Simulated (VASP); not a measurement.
# Ta2O5 (Pmmm) in VASP: single point with r2SCAN

Aim: the single point of Ta2O5 with r2SCAN.

Program: VASP 6.6.1. These are calculated values, not measurements. Logs are shortened: lines on timing, memory, paths and dates and some standing lists are left out, and cuts for length are marked.

## Step 1: The cell of the first run

It takes space group Pmmm (No. 47, orthorhombic). Conventional cell: a = 3.724 Å, b = 3.936 Å, c = 6.850 Å, α = 90.00°, β = 90.00°, γ = 90.00°. Ta (site symmetry mmm) has 6 O at 1.97 to 2.23 Å within 2.6 Å. Within 2.5 Å of Ta (site symmetry mmm) lie 6 O at 1.86 to 2.19 Å. Within 3.0 Å of O (site symmetry mm2) lie 3 Ta at 2.19 to 2.23 Å and 9 O at 2.47 to 2.98 Å. Within 2.6 Å of O (site symmetry mmm) lie 2 Ta at 1.97 Å. Within 2.5 Å of O (site symmetry mmm) lie 2 Ta at 1.86 Å. O (site symmetry mmm) has 2 Ta at 1.97 Å within 2.6 Å.

## Step 2: Single point, r2SCAN (14.35 Å³/atom)

POSCAR reads:

```
Ta2O5
1.0
    3.7244509619      0.0000000000      0.0000000000
    0.0000000000      3.9362399588      0.0000000000
    0.0000000000      0.0000000000      6.8504252174
Ta O
2 5
Direct
    0.5000000000      0.0000000000      0.5000000000
    0.0000000000      0.0000000000      0.0000000000
    0.0000000000      0.0000000000      0.3198381463
    0.0000000000      0.0000000000      0.6801618537
    0.5000000000      0.5000000000      0.5000000000
    0.5000000000      0.0000000000      0.0000000000
    0.0000000000      0.5000000000      0.0000000000
```

INCAR.step1 reads:

```
SYSTEM = Ta2O5
PREC = Accurate ; ENCUT = 520
ISMEAR = 0 ; SIGMA = 0.02
LREAL = .FALSE. ; LASPH = .TRUE.
NELM = 60 ; NBANDS = 35
GGA = PE ; ALGO = Normal
EDIFF = 1E-4 ; LWAVE = .TRUE.
LCHARG = .FALSE.
```

INCAR.step2 reads:

```
SYSTEM = Ta2O5
PREC = Accurate ; ENCUT = 520
EDIFF = 1E-6 ; ISMEAR = 0
SIGMA = 0.02 ; LREAL = .FALSE.
LASPH = .TRUE. ; NELM = 60
ALGO = Normal ; ISIF = 2
LWAVE = .FALSE. ; LCHARG = .FALSE.
METAGGA = R2SCAN ; LMIXTAU = .TRUE.
NBANDS = 35 ; ISTART = 1
```

KPOINTS reads:

```
Automatic mesh
0
G
  8 8 4
  0 0 0
```

Potentials or basis: VASP PAW PBE potentials, release 64 (Ta_pv, O).

Launch:

```bash
> cat potpaw_PBE.64/Ta_pv/POTCAR potpaw_PBE.64/O/POTCAR > POTCAR
> cp INCAR.step1 INCAR
> mpirun -np 1 vasp_std > vasp.out
> cp INCAR.step2 INCAR
> mpirun -np 1 vasp_std > vasp.out
```

OUTCAR:

```text
SYSTEM = Ta2O5
   PREC = Accurate
   ENCUT = 520
   EDIFF = 1E-6
   ISMEAR = 0
   LREAL = .FALSE.
   LASPH = .TRUE.
   NELM = 60
   ISIF = 2
   METAGGA = R2SCAN
   ISTART = 1

 ion  position               nearest neighbor table
   1  0.500  0.000  0.500-   5 1.97   5 1.97   3 2.23   4 2.23   3 2.23   4 2.23
   2  0.000  0.000  0.000-   6 1.86   6 1.86   7 1.97   7 1.97   3 2.19   4 2.19
   3  0.000  0.000  0.320-   2 2.19   1 2.23   1 2.23
   4  0.000  0.000  0.680-   2 2.19   1 2.23   1 2.23
   5  0.500  0.500  0.500-   1 1.97   1 1.97
   6  0.500  0.000  0.000-   2 1.86   2 1.86
   7  0.000  0.500  0.000-   2 1.97   2 1.97

  LATTYP: Found a simple orthorhombic cell.
 ALAT       =     3.7244509619
 B/A-ratio  =     1.0568644880
 C/A-ratio  =     1.8393114280

  Lattice vectors:

 A1 = (   3.7244509619,   0.0000000000,   0.0000000000)
 A2 = (   0.0000000000,   3.9362399588,   0.0000000000)
 A3 = (   0.0000000000,   0.0000000000,   6.8504252174)

Analysis of symmetry for initial positions (statically):
=====================================================================
 Subroutine PRICEL returns:
 Original cell was already a primitive cell.

 Routine SETGRP: Setting up the symmetry group for a
 simple orthorhombic supercell.

 Subroutine GETGRP returns: Found  8 space group operations
 (whereof  8 operations were pure point group operations)
 out of a pool of  8 trial point group operations.

The static configuration has the point symmetry D_2h.

Analysis of symmetry for dynamics (positions and initial velocities):
=====================================================================
 Subroutine PRICEL returns:
 Original cell was already a primitive cell.

 Routine SETGRP: Setting up the symmetry group for a
 simple orthorhombic supercell.

 Subroutine GETGRP returns: Found  8 space group operations
 (whereof  8 operations were pure point group operations)
 out of a pool of  8 trial point group operations.

The dynamic configuration has the point symmetry D_2h.

 Subroutine INISYM returns: Found  8 space group operations
 (whereof  8 operations are pure point group operations),
 and found     1 'primitive' translations

----------------------------------------------------------------------------------------

                                     Primitive cell

  volume of cell :     100.4295

  direct lattice vectors                    reciprocal lattice vectors
     3.724450962  0.000000000  0.000000000     0.268495950  0.000000000  0.000000000
     0.000000000  3.936239959  0.000000000     0.000000000  0.254049552  0.000000000
     0.000000000  0.000000000  6.850425217     0.000000000  0.000000000  0.145976340

  length of vectors
     3.724450962  3.936239959  6.850425217     0.268495950  0.254049552  0.145976340

  position of ions in fractional coordinates (direct lattice)
     0.500000000  0.000000000  0.500000000
     0.000000000  0.000000000  0.000000000
     0.000000000  0.000000000  0.319838146
     0.000000000  0.000000000  0.680161854
     0.500000000  0.500000000  0.500000000
     0.500000000  0.000000000  0.000000000
     0.000000000  0.500000000  0.000000000

  ion indices of the primitive-cell ions
   primitive index   ion index
                 1           1
                 2           2
                 3           3
                 4           4
                 5           5
                 6           6
                 7           7

----------------------------------------------------------------------------------------

 KPOINTS: Automatic mesh

Automatic generation of k-mesh.
 Grid dimensions read from file:
 generate k-points for:    8    8    4

 Generating k-lattice:

  Cartesian coordinates                     Fractional coordinates (reciprocal lattice)
     0.033561994  0.000000000  0.000000000     0.125000000  0.000000000  0.000000000
     0.000000000  0.031756194  0.000000000     0.000000000  0.125000000  0.000000000
     0.000000000  0.000000000  0.036494085     0.000000000  0.000000000  0.250000000

  Length of vectors
     0.033561994  0.031756194  0.036494085

  Shift w.r.t. Gamma in fractional coordinates (k-lattice)
     0.000000000  0.000000000  0.000000000

 Subroutine IBZKPT returns following result:
 ===========================================

 Found     75 irreducible k-points:

 Following reciprocal coordinates:
            Coordinates               Weight
  0.000000  0.000000  0.000000      1.000000
  0.125000  0.000000  0.000000      2.000000
  0.250000  0.000000  0.000000      2.000000
  0.375000  0.000000  0.000000      2.000000
  0.500000  0.000000  0.000000      1.000000
  0.000000  0.125000  0.000000      2.000000
[... 16 lines left out ...]
  0.250000  0.500000  0.000000      2.000000
  0.375000  0.500000  0.000000      2.000000
 [... further k-points ...]
   k-points           NKPTS =     75   k-points in BZ     NKDIM =     75   number of bands    NBANDS=     35
   number of dos      NEDOS =    301   number of ions     NIONS =      7
   total plane-waves  NPLWV =  45360
   dimension x,y,z NGX =    28 NGY =   30 NGZ =   54
   dimension x,y,z NGXF=    56 NGYF=   60 NGZF=  108
   ions per type =               2   5
   NGX,Y,Z   is equivalent  to a cutoff of  12.50, 12.67, 13.10 a.u.
   NGXF,Y,Z  is equivalent  to a cutoff of  25.00, 25.34, 26.21 a.u.
 SYSTEM =  Ta2O5
   PREC   = accura    normal or accurate (medium, high low for compatibility)
   ISTART =      1    job   : 0-new  1-cont  2-samecut
   ICHARG =      0    charge: 1-file 2-atom 10-const
   ISPIN  =      1    spin polarized calculation?
   LNONCOLLINEAR =      F non collinear calculations
   LSORBIT =      F    spin-orbit coupling
   LASPH  =      T    aspherical Exc in radial PAW
   ENCUT  =  520.0 eV  38.22 Ry    6.18 a.u.   6.93  7.32 12.74*2*pi/ulx,y,z
   NELM   =     60;   NELMIN=  2; NELMDL=  0     # of ELM steps
   EDIFF  = 0.1E-05   stopping-criterion for ELM
   LREAL  =      F    real-space projection
   EDIFFG = 0.1E-04   stopping-criterion for IOM
   NSW    =      0    number of steps for IOM
   IBRION =     -1    ionic relax: 0-MD 1-quasi-New 2-CG
   NFREE  =      0    steps in history (QN), initial steepest desc. (CG)
   ISIF   =      2    stress and relaxation
   ISYM   =      2    0-nonsym 1-usesym 2-fastsym
   POTIM  = 0.5000    time-step for ionic-motion
   TEBEG  =    0.0;   TEEND  =   0.0 temperature during run
   PSTRESS=    0.0 pullay stress
   NELECT =      52.0000    total number of electrons
   NUPDOWN=      -1.0000    fix difference up-down
   EMIN   =  10.00;   EMAX   =-10.00  energy-range for DOS
   EFERMI =   0.00;   METHOD = LEGACY
   ISMEAR =     0;   SIGMA  =   0.02  broadening in eV -4-tet -1-fermi 0-gaus
   EFERMI_NEDOS =   21; number of points for ismear=-14 and -15
   IALGO  =     38    algorithm
   IMIX   =      4    mixing-type and parameters
     AMIX     =   0.40;   BMIX     =  1.00
     AMIX_MAG =   1.60;   BMIX_MAG =  1.00
  volume/ion in A,a.u.               =      14.35        96.82
  Fermi-wavevector in a.u.,A,eV,Ry     =   1.314585  2.484206 23.512703  1.728135
  Thomas-Fermi vector in A             =   2.444828
   LORBIT       =      0    0 simple, 1 ext, 2 COOP (PROOUT), +10 PAW based schemes
   METAGGA = R2SCAN    functional components
   LHFCALC =     F    Hartree Fock is set to
   AEXX    =    0.0000 exact exchange contribution
   IVDW    =     0    specifies the selected vdW correction
   LEPSILON=     F    determine dielectric tensor
   LRPA    =     F    only Hartree local field effects (RPA)
 non-spin polarized calculation
 Gauss-broadening in eV      SIGMA  =   0.02
  energy-cutoff  :      520.00
  volume of cell :      100.43
 maximum number of plane-waves:      2744
 NGX is ok and might be reduce to    28
   NGX = 13   NGY = 15   NGZ = 25

 number of electron      51.9999985 magnetization

 Free energy of the ion-electron system (eV)
  ---------------------------------------------------
  ext. energy  EPLUGINS =         0.00000000
  ---------------------------------------------------
  free energy    TOTEN  =      -145.81553046 eV

  energy without entropy =     -145.81553046  energy(sigma->0) =     -145.81553046

 E-fermi :   1.4718     XC(G=0): -10.5956

 val. band max:        1.2889147096   @ k =   0.5000   0.5000   0.5000
 cond. band min:       1.8981725066   @ k =   0.5000   0.0000   0.0000
 fundamental gap:      0.6092577971
 Fermi energy:         1.4718370616

 k-point     1 :       0.0000    0.0000    0.0000
  band No.  band energies     occupation
      1     -36.8556      2.00000
      2     -36.5214      2.00000
      3     -36.4578      2.00000
      4     -34.6611      2.00000
      5     -34.5894      2.00000
      6     -34.3633      2.00000
[... 27 lines left out ...]
     34       7.2133      0.00000
     35       7.2410      0.00000

 k-point     2 :       0.1250    0.0000    0.0000
  band No.  band energies     occupation
      1     -36.8534      2.00000
      2     -36.5209      2.00000
      3     -36.4696      2.00000
      4     -34.6955      2.00000
      5     -34.5881      2.00000
      6     -34.3620      2.00000
[... 27 lines left out ...]
     34       6.7808      0.00000
     35       7.2622      0.00000

 k-point     3 :       0.2500    0.0000    0.0000
  band No.  band energies     occupation
      1     -36.8483      2.00000
      2     -36.5196      2.00000
      3     -36.4981      2.00000
      4     -34.7771      2.00000
      5     -34.5850      2.00000
      6     -34.3589      2.00000
[... 27 lines left out ...]
     34       6.1284      0.00000
     35       7.4142      0.00000

 k-point     4 :       0.3750    0.0000    0.0000
  band No.  band energies     occupation
      1     -36.8432      2.00000
      2     -36.5264      2.00000
      3     -36.5184      2.00000
      4     -34.8567      2.00000
      5     -34.5820      2.00000
      6     -34.3557      2.00000
[... 27 lines left out ...]
     34       6.9899      0.00000
     35       7.6276      0.00000

 k-point     5 :       0.5000    0.0000    0.0000
  band No.  band energies     occupation
      1     -36.8411      2.00000
      2     -36.5381      2.00000
      3     -36.5178      2.00000
      4     -34.8891      2.00000
      5     -34.5807      2.00000
      6     -34.3544      2.00000
[... 638 lines left out ...]
 k-point    22 :       0.1250    0.5000    0.0000
  band No.  band energies     occupation
      1     -36.8499      2.00000
      2     -36.6212      2.00000
      3     -36.4662      2.00000
      4     -34.6918      2.00000
      5     -34.5842      2.00000
      6     -34.4709      2.00000
[... 27 lines left out ...]
     34       6.9754      0.00000
     35       9.5145      0.00000

 k-point    23 :       0.2500    0.5000    0.0000
  band No.  band energies     occupation
      1     -36.8448      2.00000
      2     -36.6197      2.00000
      3     -36.4945      2.00000
      4     -34.7732      2.00000
      5     -34.5811      2.00000
      6     -34.4675      2.00000
[... 27 lines left out ...]
     34       7.5720      0.00000
     35       9.4153      0.00000

 k-point    24 :       0.3750    0.5000    0.0000
  band No.  band energies     occupation
      1     -36.8397      2.00000
      2     -36.6183      2.00000
      3     -36.5227      2.00000
      4     -34.8525      2.00000
      5     -34.5781      2.00000
      6     -34.4641      2.00000
[... 27 lines left out ...]
     34       8.4136      0.00000
     35       9.2168      0.00000

 [... further k-points ...]
[... 5 lines left out ...]
  --------------------------------------------------------------------------------------
  -------------------------------------------------------------------------------------
  Total       -9.4304193     -9.4778573     -9.9266524      0.0000000      0.0000000      0.0000000
  in kB     -150.4458558   -151.2026467   -158.3623873      0.0000000      0.0000000      0.0000000
  external PRESSURE =    -153.3369633 kB  Pullay stress =       0.0000000 kB

 VOLUME and BASIS-vectors are now :
 -----------------------------------------------------------------------------
  energy-cutoff  :      520.00
  volume of cell :      100.43
      direct lattice vectors                 reciprocal lattice vectors
     3.724450962  0.000000000  0.000000000     0.268495950  0.000000000  0.000000000
     0.000000000  3.936239959  0.000000000     0.000000000  0.254049552  0.000000000
     0.000000000  0.000000000  6.850425217     0.000000000  0.000000000  0.145976340

 POSITION                                       TOTAL-FORCE (eV/Angst)
 -----------------------------------------------------------------------------------
      1.86223      0.00000      3.42521        -0.000000      0.000000      0.000000
      0.00000      0.00000      0.00000        -0.000000      0.000000      0.000000
      0.00000      0.00000      2.19103         0.000000     -0.000000      0.004634
      0.00000      0.00000      4.65940        -0.000000      0.000000     -0.004634
      1.86223      1.96812      3.42521        -0.000000      0.000000      0.000000
      1.86223      0.00000      0.00000        -0.000000      0.000000      0.000000
      0.00000      1.96812      0.00000        -0.000000      0.000000      0.000000
 -----------------------------------------------------------------------------------
    total drift:                                0.000000      0.000000      0.000000

  FREE ENERGIE OF THE ION-ELECTRON SYSTEM (eV)
  ---------------------------------------------------
  free  energy   TOTEN  =      -145.8155304564 eV

  energy  without entropy=     -145.8155304564  energy(sigma->0) =     -145.81553046
```

It took 8.2 min on 1 thread of Intel Xeon Platinum 8559C (Emerald Rapids), shared host; peak memory 0.35 GiB.

What came out:

* Free energy: -145.8155 eV
* Pressure: -15.3 GPa
* Largest force: 0.005 eV/Å
* Band gap on the k mesh: 0.61 eV (least direct gap 0.95 eV)

Forces in eV/Å, atoms in the order of the input:
```
Ta   0.000  0.000  0.000
Ta   0.000  0.000  0.000
O    0.000  0.000  0.005
O    0.000  0.000 -0.005
O    0.000  0.000  0.000
O    0.000  0.000  0.000
O    0.000  0.000  0.000
```

Stress tensor (GPa, compression positive):
```
-15.04   0.00   0.00
  0.00 -15.12   0.00
  0.00   0.00 -15.84
```

Levels at points of the mesh, in eV from the valence-band top:
```csv
k point,band 22,band 23,band 24,band 25,band 26,band 27,band 28,band 29,band 30,band 31
"(0.00, 0.00, 0.00)",-1.90,-1.71,-1.06,-1.04,-0.73,0.71,1.19,1.44,2.27,2.61
"(0.50, 0.00, 0.00)",-2.15,-2.05,-1.56,-1.56,-1.24,0.61,0.87,2.40,3.22,3.32
"(0.00, 0.50, 0.00)",-2.46,-2.34,-1.93,-1.59,-0.90,0.93,2.33,3.93,3.96,4.75
"(0.50, 0.50, 0.00)",-2.68,-2.36,-1.46,-1.09,0.00,0.95,3.34,3.59,4.32,5.73
"(0.00, 0.00, 0.50)",-2.26,-2.16,-1.31,-1.06,-0.73,1.11,1.20,1.66,2.61,2.78
"(0.50, 0.00, 0.50)",-2.36,-2.06,-1.51,-1.32,-1.25,0.63,1.05,1.76,2.97,3.65
"(0.00, 0.50, 0.50)",-2.52,-2.47,-2.00,-1.53,-1.49,1.30,2.82,3.93,3.96,5.47
"(0.50, 0.50, 0.50)",-3.38,-3.09,-2.12,-0.92,0.00,1.13,3.05,3.60,4.29,5.81
```

Caveat: the cell stands under tension; the PAW data sets were made with another functional, which shifts forces and pressure a little; spin-orbit coupling is left out, which moves the levels of the heavy elements. A k mesh can miss the band edges.
